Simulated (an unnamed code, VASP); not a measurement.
## GeS: VASP beside the unnamed code

Wanted: the spread between two codes on one cell, functional and k mesh. The cell is taken from a series of runs on this material, whose earlier steps may have relaxed, scaled, displaced or heated it; both programs get it as it stands.

Method: plane waves, with VASP 6.6.1 beside it; PBEsol with D3(BJ), in the unnamed code.

### Step 1. The starting structure

Symmetry: Pnma, No. 62, orthorhombic system. Conventional cell: a = 10.096 Å, b = 3.644 Å, c = 4.023 Å, α = 90.00°, β = 90.00°, γ = 90.00°. Nearest to S lie 3 Ge at 2.44 Å. Nearest to Ge lie 3 S at 2.44 Å. Farther neighbours and most contacts between anions are not listed.

As a file:

```xyz
8
Lattice="10.0957 0.0000 0.0000 0.0000 3.6435 0.0000 0.0000 0.0000 4.0228" Properties=species:S:1:pos:R:3 pbc="T T T"
S     8.6243    0.9109    1.9778
S     6.5192    2.7326    3.9892
S     3.5765    0.9109    0.0336
S     1.4714    2.7326    2.0451
Ge    1.1760    0.9109    0.4530
Ge    3.8719    2.7326    2.4644
Ge    6.2238    0.9109    1.5584
Ge    8.9197    2.7326    3.5698
```

### Step 2. VASP: relaxation of cell and atoms, PBEsol with D3(BJ), pair 1

The relaxed volume is the usual yardstick between codes: in a stiff, nearly cubic crystal its relative difference is about their pressure difference at one cell divided by the bulk modulus.

Lines of VASP's logs that name or quote its potential files are left out.

INCAR reads:

```
SYSTEM = GeS
PREC = Accurate
ENCUT = 500
EDIFF = 1E-07
NELM = 120
ISMEAR = 0
SIGMA = 0.02
LREAL = .FALSE.
ALGO = Normal
GGA = PS
IVDW = 12
NBANDS = 49
LORBIT = 11
LWAVE = .FALSE.
LCHARG = .FALSE.
ISIF = 3
IBRION = 2
NSW = 80
EDIFFG = -0.005
LASPH = .TRUE.
GGA_COMPAT = .FALSE.
NELMIN = 4
EFERMI = MIDGAP
KPAR = 2
```

POSCAR reads:

```
GeS
1.0
   10.0956650000      0.0000000000      0.0000000000
    0.0000000000      3.6435190000      0.0000000000
    0.0000000000      0.0000000000      4.0228460000
S Ge
4 4
Direct
    0.8542571490      0.2500000686      0.4916370152
    0.6457429005      0.7499999314      0.9916370152
    0.3542570995      0.2500000686      0.0083627362
    0.1457428510      0.7499999314      0.5083629848
    0.1164831638      0.2500000686      0.1126133091
    0.3835168857      0.7499999314      0.6126133091
    0.6164831143      0.2500000686      0.3873866909
    0.8835168362      0.7499999314      0.8873866909
```

KPOINTS reads:

```
Automatic mesh
0
Gamma
4 8 8
0 0 0
```

Potentials, in the order of the species: S and Ge_d (PBE family, release 64).

Launch:

```bash
> mpirun -np 2 vasp_std
```

Numbers of over 12 decimals in the logs are rounded to 6 here.

Output:

```text
[banner, memory and clock lines left out]
running    2 mpi-ranks, on    1 nodes
 distrk:  each k-point on    1 cores,    2 groups
 distr:  one band on    1 cores,    1 groups

 POSCAR found type information on POSCAR S Ge
 POSCAR found :  2 types and       8 ions
|                                                                             |
|               ----> ADVICE to this user running VASP <----                  |
|                                                                             |
|     You enforced a specific xc type in the INCAR file but a different       |
|     [... a line on the potential file left out ...]
|     I HOPE YOU KNOW WHAT YOU ARE DOING!                                     |
|                                                                             |

 LDA part: xc-table for (Slater+PW92), standard interpolation
 POSCAR, INCAR and KPOINTS ok, starting setup
 FFT: planning ... GRIDC
 FFT: planning ... GRID_SOFT
 FFT: planning ... GRID
 WAVECAR not read
 entering main loop
       N       E                     dE             d eps       ncg     rms          rms(c)
DAV:   1     0.925876057906E+03    0.92588E+03   -0.35314E+04  9322   0.372E+03
DAV:   2     0.150435103256E+03   -0.77544E+03   -0.74166E+03  7350   0.998E+02
DAV:   3    -0.245406452032E+02   -0.17498E+03   -0.16665E+03  8424   0.236E+02
DAV:   4    -0.396941297754E+02   -0.15153E+02   -0.14818E+02  8990   0.742E+01
DAV:   5    -0.401974097964E+02   -0.50328E+00   -0.50139E+00  8680   0.144E+01    0.141E+01
DAV:   6    -0.396530865892E+02    0.54432E+00   -0.10812E+00 10353   0.652E+00    0.887E+00
DAV:   7    -0.396201082319E+02    0.32978E-01   -0.53956E-01  9970   0.317E+00    0.110E+00
DAV:   8    -0.396062762826E+02    0.13832E-01   -0.83805E-02  9932   0.217E+00    0.410E-01
DAV:   9    -0.396066056035E+02   -0.32932E-03   -0.81134E-03  8555   0.451E-01    0.133E-01
DAV:  10    -0.396066558626E+02   -0.50259E-04   -0.54040E-04  9719   0.131E-01    0.592E-02
DAV:  11    -0.396066691921E+02   -0.13330E-04   -0.44325E-05 10265   0.430E-02    0.155E-02
DAV:  12    -0.396066688355E+02    0.35667E-06   -0.97567E-06  9495   0.160E-02    0.501E-03
DAV:  13    -0.396066689834E+02   -0.14794E-06   -0.14402E-06  9258   0.811E-03    0.169E-03
DAV:  14    -0.396066689555E+02    0.27931E-07   -0.16517E-07  6123   0.322E-03
   1 F= -.41958941E+02 E0= -.41958941E+02  d E =-.419589E+02
[...]
2 F= -.41959003E+02 E0= -.41959003E+02  d E =-.615280E-04
[...]
3 F= -.41959007E+02 E0= -.41959007E+02  d E =-.660310E-04
[...]
4 F= -.41959020E+02 E0= -.41959020E+02  d E =-.787829E-04
[...]
5 F= -.41959039E+02 E0= -.41959039E+02  d E =-.186685E-04
 trial-energy change:   -0.000019  1 .order   -0.000018   -0.000042    0.000006
 step:   1.0421(harm=  1.0330)  dis= 0.00059  next Energy=   -41.959039 (dE=-0.190E-04)
 bond charge predicted
       N       E                     dE             d eps       ncg     rms          rms(c)
DAV:   1    -0.396042281606E+02    0.50006E-04   -0.14863E-04  9180   0.669E-02    0.651E-03
DAV:   2    -0.396042280402E+02    0.12043E-06   -0.52556E-06 10856   0.216E-02    0.348E-03
DAV:   3    -0.396042277992E+02    0.24101E-06   -0.24785E-07  5706   0.549E-03    0.150E-03
DAV:   4    -0.396042278105E+02   -0.11340E-07   -0.24220E-07  4644   0.321E-03
   6 F= -.41959039E+02 E0= -.41959039E+02  d E =-.187783E-04
 curvature:  -0.74 expect dE=-0.560E-05 dE for cont linesearch -0.215E-06
 trial: gam=-0.00503 g(F)=  0.278E-05 g(S)=  0.482E-05 ort = 0.386E-05 (trialstep = 0.115E+01)
 search vector abs. value=  0.757E-05
 reached required accuracy - stopping structural energy minimisation
```

OUTCAR, selected parts (step 2):

```text
ion  position               nearest neighbor table
   1  0.854  0.250  0.492-   7 2.44   8 2.44   8 2.44
   2  0.646  0.750  0.992-   8 2.44   7 2.44   7 2.44
   3  0.354  0.250  0.008-   5 2.44   6 2.44   6 2.44
   4  0.146  0.750  0.508-   6 2.44   5 2.44   5 2.44
   5  0.116  0.250  0.113-   3 2.44   4 2.44   4 2.44
   6  0.384  0.750  0.613-   4 2.44   3 2.44   3 2.44
   7  0.616  0.250  0.387-   1 2.44   2 2.44   2 2.44
   8  0.884  0.750  0.887-   2 2.44   1 2.44   1 2.44

  LATTYP: Found a simple orthorhombic cell.
 ALAT       =     3.6435190000
 B/A-ratio  =     1.1041100650
 C/A-ratio  =     2.7708555932

 Subroutine GETGRP returns: Found  8 space group operations
 (whereof  2 operations were pure point group operations)

The static configuration has the point symmetry S_2 .
 The point group associated with its full space group is D_2h.

 Found     75 irreducible k-points:

   k-points           NKPTS =     75   k-points in BZ     NKDIM =     75   number of bands    NBANDS=     49

   dimension x,y,z NGX =    80 NGY =   28 NGZ =   30
   dimension x,y,z NGXF=   160 NGYF=   56 NGZF=   60

   ENCUT  =  500.0 eV  36.75 Ry    6.06 a.u.  18.41  6.64  7.33*2*pi/ulx,y,z

   NELECT =      80.0000    total number of electrons

 k-points in reciprocal lattice and weights: Automatic mesh
   0.00000000  0.00000000  0.00000000       0.004
   0.25000000  0.00000000  0.00000000       0.008
   0.50000000  0.00000000  0.00000000       0.004
   0.00000000  0.12500000  0.00000000       0.008
   0.25000000  0.12500000  0.00000000       0.016
   0.50000000  0.12500000  0.00000000       0.008
   0.00000000  0.25000000  0.00000000       0.008
   0.25000000  0.25000000  0.00000000       0.016
   0.50000000  0.25000000  0.00000000       0.008
[...]
0.25000000  0.50000000  0.50000000       0.008
   0.50000000  0.50000000  0.50000000       0.004

 Edisp (eV)   -2.35476

 average (electrostatic) potential at core
       1 -85.5807       2 -85.5807       3 -85.5807       4 -85.5807       5 -72.7424
       6 -72.7424       7 -72.7424       8 -72.7424

 E-fermi :   6.4527

 k-point     1 :       0.0000    0.0000    0.0000
  band No.  band energies     occupation
    ...
     36       3.9049      2.00000
     37       4.3159      2.00000
     38       5.0661      2.00000
     39       5.1531      2.00000
     40       5.7950      2.00000
     41       6.7855      0.00000
     42       8.8130      0.00000
     43       8.9911      0.00000
     44       9.2879      0.00000
     45       9.3626      0.00000
    ...

 k-point     2 :       0.2500    0.0000    0.0000
  band No.  band energies     occupation
    ...
     36       3.7468      2.00000
     37       4.2112      2.00000
     38       4.2643      2.00000
     39       5.2917      2.00000
     40       5.7529      2.00000
     41       7.7516      0.00000
     42       8.5721      0.00000
     43       8.6885      0.00000
     44       9.3705      0.00000
     45       9.7503      0.00000
    ...

 k-point     3 :       0.5000    0.0000    0.0000
  band No.  band energies     occupation
    ...
     36       3.5543      2.00000
     37       3.9366      2.00000
     38       3.9366      2.00000
     39       5.5686      2.00000
     40       5.5686      2.00000
     41       8.4694      0.00000
     42       8.4694      0.00000
     43       8.9398      0.00000
     44       8.9398      0.00000
     45      10.3790      0.00000
    ...

 Edisp (eV)   -2.35481

  Total       0.01345     0.01605    -0.01901     0.00000     0.00000     0.00000
  in kB       0.14577     0.17399    -0.20609     0.00000     0.00000     0.00000
  external pressure =        0.04 kB  Pullay stress =        0.00 kB

  energy-cutoff  :      500.00
  volume of cell :      147.82
      direct lattice vectors                 reciprocal lattice vectors
    10.092676280  0.000000000  0.000000000     0.099081747  0.000000000  0.000000000
     0.000000000  3.640663585  0.000000000     0.000000000  0.274675200  0.000000000
     0.000000000  0.000000000  4.022891784     0.000000000  0.000000000  0.248577405

 POSITION                                       TOTAL-FORCE (eV/Angst)
 -----------------------------------------------------------------------------------
      8.62212      0.91017      1.97669         0.001551      0.000000      0.002111
      6.51690      2.73050      3.98814        -0.001551      0.000000      0.002111
      3.57578      0.91017      0.03475         0.001551      0.000000     -0.002111
      1.47056      2.73050      2.04620        -0.001551      0.000000     -0.002111
      1.17524      0.91017      0.45124         0.002007     -0.000000     -0.001878
      3.87110      2.73050      2.46268        -0.002007      0.000000     -0.001878
      6.22158      0.91017      1.56021         0.002007     -0.000000      0.001878
      8.91743      2.73050      3.57165        -0.002007      0.000000      0.001878
 -----------------------------------------------------------------------------------
    total drift:                               -0.000348      0.001015     -0.001134

  FREE ENERGIE OF THE ION-ELECTRON SYSTEM (eV)
  ---------------------------------------------------
  free  energy   TOTEN  =       -41.9590388402 eV

  energy  without entropy=      -41.9590388402  energy(sigma->0) =      -41.95903884

 reached required accuracy - stopping structural energy minimisation

 total charge
# of ion       s       p       d       tot
------------------------------------------
    1        1.350   2.326   0.000   3.677
    2        1.350   2.326   0.000   3.677
    3        1.350   2.326   0.000   3.677
    4        1.350   2.326   0.000   3.677
    5        1.303   0.825  10.056  12.184
    6        1.303   0.825  10.056  12.184
    7        1.303   0.825  10.056  12.184
    8        1.303   0.825  10.056  12.184
--------------------------------------------------
tot         10.613  12.606  40.225  63.444

[... 3 further parts left out ...]
```

CONTCAR:

```
GeS
   1.00000000000000
    10.0926762803018590    0.0000000000000000    0.0000000000000000
     0.0000000000000000    3.6406635848678222    0.0000000000000000
     0.0000000000000000    0.0000000000000000    4.0228917837146172
  S               Ge
     4     4
Direct
     0.8542942837460434    0.2500000686000021    0.4913610714338015
     0.6457057657539518    0.7499999313999979    0.9913610714338013
     0.3542942342460482    0.2500000686000021    0.0086386799661958
     0.1457057162539566    0.7499999313999979    0.5086389285661987
     0.1164451731260270    0.2500000686000021    0.1121675524684704
     0.3835548763739682    0.7499999313999979    0.6121675524684704
     0.6164451236260319    0.2500000686000021    0.3878324475315296
     0.8835548268739729    0.7499999313999979    0.8878324475315296
```

(Part 1 of 3 ends here.)

[Lines on the potential files, build, host, timing and source positions are cut from VASP's logs without a mark.]

[Logs are printed without paths, hosts, clocks, repeated set-up lines and the standing remarks that a program may print on its own settings, such as how far it seeks lower states.]

[Hosts, paths, dates, database ids (printed as entryN), source tags and the programs' standing remarks are cut or masked in the printed files.]

[VASP runs that did not converge can be left out without a line of their own.]
